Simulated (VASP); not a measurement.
# SrCd3 (Fm-3m) in VASP: notebook

SrCd3 is run at these levels: r2SCAN; tasks: single point, relaxation of cell and atoms.

Everything below comes from runs of VASP 6.6.1. Logs are shortened: lines on timing, memory, paths and dates and some standing lists are left out, and cuts for length are marked.

### Step 1. The cell of the first run

It takes space group Fm-3m (No. 225, cubic). Conventional cell: a = 7.410 Å, b = 7.410 Å, c = 7.410 Å, α = 90.00°, β = 90.00°, γ = 90.00°. Sr (site symmetry m-3m) has 14 Cd at 3.21 to 3.70 Å within 4.2 Å. Cd (site symmetry -43m) has 4 Sr at 3.21 Å and 10 Cd at 3.21 to 3.70 Å within 4.2 Å. Within 4.2 Å of Cd (site symmetry m-3m) lie 8 Cd at 3.21 Å and 6 Sr at 3.70 Å.

### Step 2. Single point, r2SCAN

POSCAR

```
SrCd3
1.0
    0.0000000000      3.7049224553      3.7049224553
    3.7049224553      0.0000000000      3.7049224553
    3.7049224553      3.7049224553      0.0000000000
Sr Cd
1 3
Direct
    0.0000000000      0.0000000000      0.0000000000
    0.2500000000      0.2500000000      0.2500000000
    0.7500000000      0.7500000000      0.7500000000
    0.5000000000      0.5000000000      0.5000000000
```

INCAR.step1

```
PREC = Accurate
ENCUT = 520
ISMEAR = 0
SIGMA = 0.05
LREAL = F
LASPH = T
NELM = 80
NBANDS = 31
GGA = PE
ALGO = Normal
EDIFF = 1E-4
LWAVE = T
LCHARG = F
```

INCAR.step2

```
PREC = Accurate
ENCUT = 520
EDIFF = 1E-7
ISMEAR = 0
SIGMA = 0.05
LREAL = F
LASPH = T
NELM = 80
ALGO = Normal
ISIF = 2
LWAVE = F
LCHARG = F
METAGGA = R2SCAN
LMIXTAU = T
NBANDS = 31
ISTART = 1
```

KPOINTS

```
Automatic mesh
0
Gamma
  5 5 5
```

Potentials or basis: VASP PAW PBE potentials, release 64 (Sr_sv, Cd).

Command:

```
$ cat potpaw_PBE.64/Sr_sv/POTCAR potpaw_PBE.64/Cd/POTCAR > POTCAR
$ cp INCAR.step1 INCAR
$ mpirun -np 1 vasp_std > vasp.out
$ cp INCAR.step2 INCAR
$ mpirun -np 1 vasp_std > vasp.out
```

OUTCAR:

```text
PREC = Accurate
   ENCUT = 520
   EDIFF = 1E-7
   ISMEAR = 0
   LREAL = F
   LASPH = T
   NELM = 80
   ISIF = 2
   METAGGA = R2SCAN
   ISTART = 1

 ion  position               nearest neighbor table
   1  0.000  0.000  0.000-   3 3.21   3 3.21   3 3.21   2 3.21   3 3.21   2 3.21   2 3.21   2 3.21
                             4 3.70   4 3.70   4 3.70   4 3.70   4 3.70   4 3.70
   2  0.250  0.250  0.250-   1 3.21   1 3.21   1 3.21   1 3.21   4 3.21   4 3.21   4 3.21   4 3.21
                             3 3.70   3 3.70   3 3.70   3 3.70   3 3.70   3 3.70
   3  0.750  0.750  0.750-   4 3.21   4 3.21   4 3.21   1 3.21   4 3.21   1 3.21   1 3.21   1 3.21
                             2 3.70   2 3.70   2 3.70   2 3.70   2 3.70   2 3.70
   4  0.500  0.500  0.500-   2 3.21   2 3.21   2 3.21   2 3.21   3 3.21   3 3.21   3 3.21   3 3.21
                             1 3.70   1 3.70   1 3.70   1 3.70   1 3.70   1 3.70

  LATTYP: Found a face centered cubic cell.
 ALAT       =     7.4098449106

  Lattice vectors:

 A1 = (   0.0000000000,   3.7049224553,   3.7049224553)
 A2 = (   3.7049224553,   0.0000000000,   3.7049224553)
 A3 = (   3.7049224553,   3.7049224553,   0.0000000000)

Analysis of symmetry for initial positions (statically):
=====================================================================
 Subroutine PRICEL returns:
 Original cell was already a primitive cell.

 Routine SETGRP: Setting up the symmetry group for a
 face centered cubic supercell.

 Subroutine GETGRP returns: Found 48 space group operations
 (whereof 48 operations were pure point group operations)
 out of a pool of 48 trial point group operations.

The static configuration has the point symmetry O_h .

Analysis of symmetry for dynamics (positions and initial velocities):
=====================================================================
 Subroutine PRICEL returns:
 Original cell was already a primitive cell.

 Routine SETGRP: Setting up the symmetry group for a
 face centered cubic supercell.

 Subroutine GETGRP returns: Found 48 space group operations
 (whereof 48 operations were pure point group operations)
 out of a pool of 48 trial point group operations.

The dynamic configuration has the point symmetry O_h .

 Subroutine INISYM returns: Found 48 space group operations
 (whereof 48 operations are pure point group operations),
 and found     1 'primitive' translations

----------------------------------------------------------------------------------------

                                     Primitive cell

  volume of cell :     101.7109

  direct lattice vectors                    reciprocal lattice vectors
     0.000000000  3.704922455  3.704922455    -0.134955591  0.134955591  0.134955591
     3.704922455  0.000000000  3.704922455     0.134955591 -0.134955591  0.134955591
     3.704922455  3.704922455  0.000000000     0.134955591  0.134955591 -0.134955591

  length of vectors
     5.239551584  5.239551584  5.239551584     0.233749941  0.233749941  0.233749941

  position of ions in fractional coordinates (direct lattice)
     0.000000000  0.000000000  0.000000000
     0.250000000  0.250000000  0.250000000
     0.750000000  0.750000000  0.750000000
     0.500000000  0.500000000  0.500000000

  ion indices of the primitive-cell ions
   primitive index   ion index
                 1           1
                 2           2
                 3           3
                 4           4

----------------------------------------------------------------------------------------

 KPOINTS: Automatic mesh

Automatic generation of k-mesh.
 Grid dimensions read from file:
 generate k-points for:    5    5    5

 Generating k-lattice:

  Cartesian coordinates                     Fractional coordinates (reciprocal lattice)
    -0.026991118  0.026991118  0.026991118     0.200000000  0.000000000  0.000000000
     0.026991118 -0.026991118  0.026991118     0.000000000  0.200000000  0.000000000
     0.026991118  0.026991118 -0.026991118     0.000000000  0.000000000  0.200000000

  Length of vectors
     0.046749988  0.046749988  0.046749988

  Shift w.r.t. Gamma in fractional coordinates (k-lattice)
     0.000000000  0.000000000  0.000000000

 Subroutine IBZKPT returns following result:
 ===========================================

 Found     10 irreducible k-points:

 Following reciprocal coordinates:
            Coordinates               Weight
  0.000000  0.000000  0.000000      1.000000
  0.200000  0.000000  0.000000      8.000000
  0.400000  0.000000  0.000000      8.000000
  0.200000  0.200000  0.000000      6.000000
  0.400000  0.200000  0.000000     24.000000
 -0.400000  0.200000  0.000000     24.000000
 -0.200000  0.200000  0.000000     12.000000
  0.400000  0.400000  0.000000      6.000000
 -0.400000  0.400000  0.000000     12.000000
 -0.400000  0.400000  0.200000     24.000000
   k-points           NKPTS =     10   k-points in BZ     NKDIM =     10   number of bands    NBANDS=     31
   number of dos      NEDOS =    301   number of ions     NIONS =      4
   total plane-waves  NPLWV =  64000
   dimension x,y,z NGX =    40 NGY =   40 NGZ =   40
   dimension x,y,z NGXF=    80 NGYF=   80 NGZF=   80
   ions per type =               1   3
   NGX,Y,Z   is equivalent  to a cutoff of  12.69, 12.69, 12.69 a.u.
   NGXF,Y,Z  is equivalent  to a cutoff of  25.38, 25.38, 25.38 a.u.
 SYSTEM =  unknown system
   PREC   = accura    normal or accurate (medium, high low for compatibility)
   ISTART =      1    job   : 0-new  1-cont  2-samecut
   ICHARG =      0    charge: 1-file 2-atom 10-const
   ISPIN  =      1    spin polarized calculation?
   LNONCOLLINEAR =      F non collinear calculations
   LSORBIT =      F    spin-orbit coupling
   LASPH  =      T    aspherical Exc in radial PAW
   ENCUT  =  520.0 eV  38.22 Ry    6.18 a.u.   9.74  9.74  9.74*2*pi/ulx,y,z
   NELM   =     80;   NELMIN=  2; NELMDL=  0     # of ELM steps
   EDIFF  = 0.1E-06   stopping-criterion for ELM
   LREAL  =      F    real-space projection
   EDIFFG = 0.1E-05   stopping-criterion for IOM
   NSW    =      0    number of steps for IOM
   IBRION =     -1    ionic relax: 0-MD 1-quasi-New 2-CG
   NFREE  =      0    steps in history (QN), initial steepest desc. (CG)
   ISIF   =      2    stress and relaxation
   ISYM   =      2    0-nonsym 1-usesym 2-fastsym
   POTIM  = 0.5000    time-step for ionic-motion
   TEBEG  =    0.0;   TEEND  =   0.0 temperature during run
   PSTRESS=    0.0 pullay stress
   NELECT =      46.0000    total number of electrons
   NUPDOWN=      -1.0000    fix difference up-down
   EMIN   =  10.00;   EMAX   =-10.00  energy-range for DOS
   EFERMI =   0.00;   METHOD = LEGACY
   ISMEAR =     0;   SIGMA  =   0.05  broadening in eV -4-tet -1-fermi 0-gaus
   EFERMI_NEDOS =   21; number of points for ismear=-14 and -15
   IALGO  =     38    algorithm
   IMIX   =      4    mixing-type and parameters
     AMIX     =   0.40;   BMIX     =  1.00
     AMIX_MAG =   1.60;   BMIX_MAG =  1.00
  volume/ion in A,a.u.               =      25.43       171.59
  Fermi-wavevector in a.u.,A,eV,Ry     =   1.256623  2.374673 21.484977  1.579101
  Thomas-Fermi vector in A             =   2.390322
   LORBIT       =      0    0 simple, 1 ext, 2 COOP (PROOUT), +10 PAW based schemes
   METAGGA = R2SCAN    functional components
   LHFCALC =     F    Hartree Fock is set to
   AEXX    =    0.0000 exact exchange contribution
   IVDW    =     0    specifies the selected vdW correction
   LEPSILON=     F    determine dielectric tensor
   LRPA    =     F    only Hartree local field effects (RPA)
 non-spin polarized calculation
 Gauss-broadening in eV      SIGMA  =   0.05
  energy-cutoff  :      520.00
  volume of cell :      101.71
 maximum number of plane-waves:      2754
   NGX = 19   NGY = 19   NGZ = 19

 number of electron      46.0000006 magnetization

 Free energy of the ion-electron system (eV)
  ---------------------------------------------------
  ext. energy  EPLUGINS =         0.00000000
  ---------------------------------------------------
  free energy    TOTEN  =       -76.34274534 eV

  energy without entropy =      -76.33910800  energy(sigma->0) =      -76.34092667

 E-fermi :   2.6943     XC(G=0): -10.9055

 val. band max:        2.3854986105   @ k =   0.4000   0.0000   0.0000
 cond. band min:       2.7001480286   @ k =   0.2000   0.0000   0.0000
 fundamental gap:      0.3146494181
 Fermi energy:         2.6942905903

 k-point     1 :       0.0000    0.0000    0.0000
  band No.  band energies     occupation
      1     -34.2996      2.00000
      2     -15.7905      2.00000
      3     -15.7905      2.00000
      4     -15.7905      2.00000
      5      -6.9480      2.00000
      6      -6.9480      2.00000
[... 23 lines left out ...]
     30       6.1173      0.00000
     31       8.8672      0.00000

 k-point     2 :       0.2000    0.0000    0.0000
  band No.  band energies     occupation
      1     -34.2992      2.00000
      2     -15.8030      2.00000
      3     -15.7918      2.00000
      4     -15.7918      2.00000
      5      -6.8767      2.00000
      6      -6.8767      2.00000
[... 23 lines left out ...]
     30       7.5115      0.00000
     31       8.2259      0.00000

 k-point     3 :       0.4000    0.0000    0.0000
  band No.  band energies     occupation
      1     -34.2985      2.00000
      2     -15.8228      2.00000
      3     -15.7939      2.00000
      4     -15.7939      2.00000
      5      -6.7991      2.00000
      6      -6.7804      2.00000
[... 23 lines left out ...]
     30       8.6330      0.00000
     31       9.6320      0.00000

 k-point     4 :       0.2000    0.2000    0.0000
  band No.  band energies     occupation
      1     -34.2991      2.00000
      2     -15.8047      2.00000
      3     -15.7931      2.00000
      4     -15.7931      2.00000
      5      -6.8908      2.00000
      6      -6.8262      2.00000
[... 23 lines left out ...]
     30       7.3095      0.00000
     31       7.7619      0.00000

 k-point     5 :       0.4000    0.2000    0.0000
  band No.  band energies     occupation
      1     -34.2985      2.00000
      2     -15.8175      2.00000
      3     -15.7977      2.00000
      4     -15.7952      2.00000
      5      -6.8365      2.00000
      6      -6.8186      2.00000
[... 23 lines left out ...]
     30       8.0159      0.00000
     31       8.7865      0.00000

 k-point     6 :      -0.4000    0.2000    0.0000
  band No.  band energies     occupation
      1     -34.2983      2.00000
      2     -15.8204      2.00000
      3     -15.8027      2.00000
      4     -15.7952      2.00000
      5      -6.8242      2.00000
      6      -6.7997      2.00000
[... 23 lines left out ...]
     30       8.6789      0.00000
     31      10.2766      0.00000

 k-point     7 :      -0.2000    0.2000    0.0000
  band No.  band energies     occupation
      1     -34.2987      2.00000
      2     -15.8125      2.00000
      3     -15.7981      2.00000
      4     -15.7931      2.00000
      5      -6.8474      2.00000
      6      -6.8142      2.00000
[... 23 lines left out ...]
     30       7.8566      0.00000
     31       8.6420      0.00000

 k-point     8 :       0.4000    0.4000    0.0000
  band No.  band energies     occupation
      1     -34.2982      2.00000
      2     -15.8235      2.00000
      3     -15.7972      2.00000
      4     -15.7972      2.00000
      5      -6.8790      2.00000
      6      -6.8239      2.00000
[... 23 lines left out ...]
     30       9.1499      0.00000
     31       9.7111      0.00000

 k-point     9 :      -0.4000    0.4000    0.0000
  band No.  band energies     occupation
      1     -34.2981      2.00000
      2     -15.8210      2.00000
      3     -15.8045      2.00000
      4     -15.7972      2.00000
      5      -6.8526      2.00000
      6      -6.8298      2.00000
[... 23 lines left out ...]
     30       9.1703      0.00000
     31       9.8839      0.00000

 k-point    10 :      -0.4000    0.4000    0.2000
  band No.  band energies     occupation
      1     -34.2982      2.00000
      2     -15.8169      2.00000
      3     -15.8063      2.00000
      4     -15.7978      2.00000
      5      -6.8397      2.00000
      6      -6.7973      2.00000
[... 23 lines left out ...]
     30       8.4058      0.00000
     31      10.0232      0.00000

------------------------ aborting loop because EDIFF is reached ----------------------------------------

  FORCE on cell =-STRESS in cart. coord.  units (eV):
  Direction    XX          YY          ZZ          XY          YZ          ZX
  --------------------------------------------------------------------------------------
  -------------------------------------------------------------------------------------
  Total        0.1050322      0.1050322      0.1050322     -0.0000000      0.0000000      0.0000000
  in kB        1.6544955      1.6544955      1.6544955     -0.0000000      0.0000000      0.0000000
  external PRESSURE =       1.6544955 kB  Pullay stress =       0.0000000 kB

 VOLUME and BASIS-vectors are now :
 -----------------------------------------------------------------------------
  energy-cutoff  :      520.00
  volume of cell :      101.71
      direct lattice vectors                 reciprocal lattice vectors
     0.000000000  3.704922455  3.704922455    -0.134955591  0.134955591  0.134955591
     3.704922455  0.000000000  3.704922455     0.134955591 -0.134955591  0.134955591
     3.704922455  3.704922455  0.000000000     0.134955591  0.134955591 -0.134955591

 POSITION                                       TOTAL-FORCE (eV/Angst)
 -----------------------------------------------------------------------------------
      0.00000      0.00000      0.00000        -0.000000     -0.000000     -0.000000
      1.85246      1.85246      1.85246         0.000000      0.000000      0.000000
      5.55738      5.55738      5.55738        -0.000000     -0.000000     -0.000000
      3.70492      3.70492      3.70492        -0.000000     -0.000000     -0.000000
 -----------------------------------------------------------------------------------
    total drift:                               -0.000000     -0.000000      0.000000

  FREE ENERGIE OF THE ION-ELECTRON SYSTEM (eV)
  ---------------------------------------------------
  free  energy   TOTEN  =       -76.3427453376 eV

  energy  without entropy=      -76.3391079997  energy(sigma->0) =      -76.34092667
```

Run time: 2.8 min. Hardware: 1 thread of Intel Xeon Platinum 8259CL at 2.50GHz (Skylake/Cascade Lake), shared host; peak memory 0.27 GiB.

What came out:

```yaml
Free_energy: -76.3427 eV
Pressure: 0.2 GPa
Band_gap_on_the_k_mesh: zero (bands 23 and 24 overlap by 1.28 eV)
```

Caveat: the PAW data sets were made with another functional, which shifts forces and pressure a little.

### Step 3. Relaxation of cell and atoms, r2SCAN

This run uses another cell than the first one, of 25.71 Å³/atom.

POSCAR

```
SrCd3
1.0
    0.0000000000      3.7187600000      3.7187600000
    3.7187600000      0.0000000000      3.7187600000
    3.7187600000      3.7187600000      0.0000000000
Sr Cd
1 3
Direct
    0.0000000000      0.0000000000      0.0000000000
    0.2500000000      0.2500000000      0.2500000000
    0.7500000000      0.7500000000      0.7500000000
    0.5000000000      0.5000000000      0.5000000000
```

INCAR.step1

```
PREC = Accurate
ENCUT = 600
ISMEAR = 0
SIGMA = 0.05
LREAL = F
LASPH = T
NELM = 80
GGA = PE
ALGO = Normal
EDIFF = 1E-4
LWAVE = T
LCHARG = F
```

INCAR.step2

```
PREC = Accurate
ENCUT = 600
EDIFF = 1E-6
ISMEAR = 0
SIGMA = 0.05
LREAL = F
LASPH = T
NELM = 80
ALGO = Normal
ISIF = 3
LWAVE = F
LCHARG = F
METAGGA = R2SCAN
LMIXTAU = T
IBRION = 2
NSW = 80
EDIFFG = -0.01
ISTART = 1
```

KPOINTS is that of step 2.

Potentials or basis: VASP PAW PBE potentials, release 64 (Sr_sv, Cd).

Command:

```
$ cat potpaw_PBE.64/Sr_sv/POTCAR potpaw_PBE.64/Cd/POTCAR > POTCAR
$ cp INCAR.step1 INCAR
$ mpirun -np 1 vasp_std > vasp.out
$ cp INCAR.step2 INCAR
$ mpirun -np 1 vasp_std > vasp.out
```

Wall time 4.9 min (1 thread of Intel Xeon Platinum 8259CL at 2.50GHz (Skylake/Cascade Lake), shared host); peak memory 0.29 GiB.

The run converged. Its results:

| Item | Value |
| --- | --- |
| Free energy | -76.3434 eV |
| Relaxed volume | 25.49 Å³/atom |
| Relaxed cell | a = 5.244 Å, b = 5.244 Å, c = 5.244 Å, α = 60.00°, β = 60.00°, γ = 60.00° |
| Space group after relaxing (to 0.1 Å) | Fm-3m (No. 225) |
| Energy gained by relaxing | 0.3 meV/atom |
| Ionic steps | 2 |
| Pressure after relaxing | 0.0 GPa |
| Band gap on the k mesh | zero (bands 23 and 24 overlap by 1.28 eV) |

Step by step:
```tsv
step	energy change (eV)	largest force (eV/Å)	pressure (GPa)	volume (Å³)
1	0.0000	0.0000	-0.37	102.85
2	-0.0011	0.0000	-0.02	101.96
```

Final structure:
```
CELL_PARAMETERS angstrom
0.00000 3.70796 3.70796
3.70796 0.00000 3.70796
3.70796 3.70796 0.00000
ATOMIC_POSITIONS crystal
Sr 0.00000 0.00000 0.00000
Cd 0.25000 0.25000 0.25000
Cd 0.75000 0.75000 0.75000
Cd 0.50000 0.50000 0.50000
```

Levels at points of the mesh, in eV from the Fermi level:
```csv
k point,band 21,band 22,band 23,band 24,band 25,band 26
"(0.00, 0.00, 0.00)",0.07,0.07,0.07,0.28,2.48,2.48
```

Caveat: the PAW data sets were made with another functional, which shifts forces and pressure a little.

The gap in the log of VASP goes by the Fermi energy; the results here count the filled bands.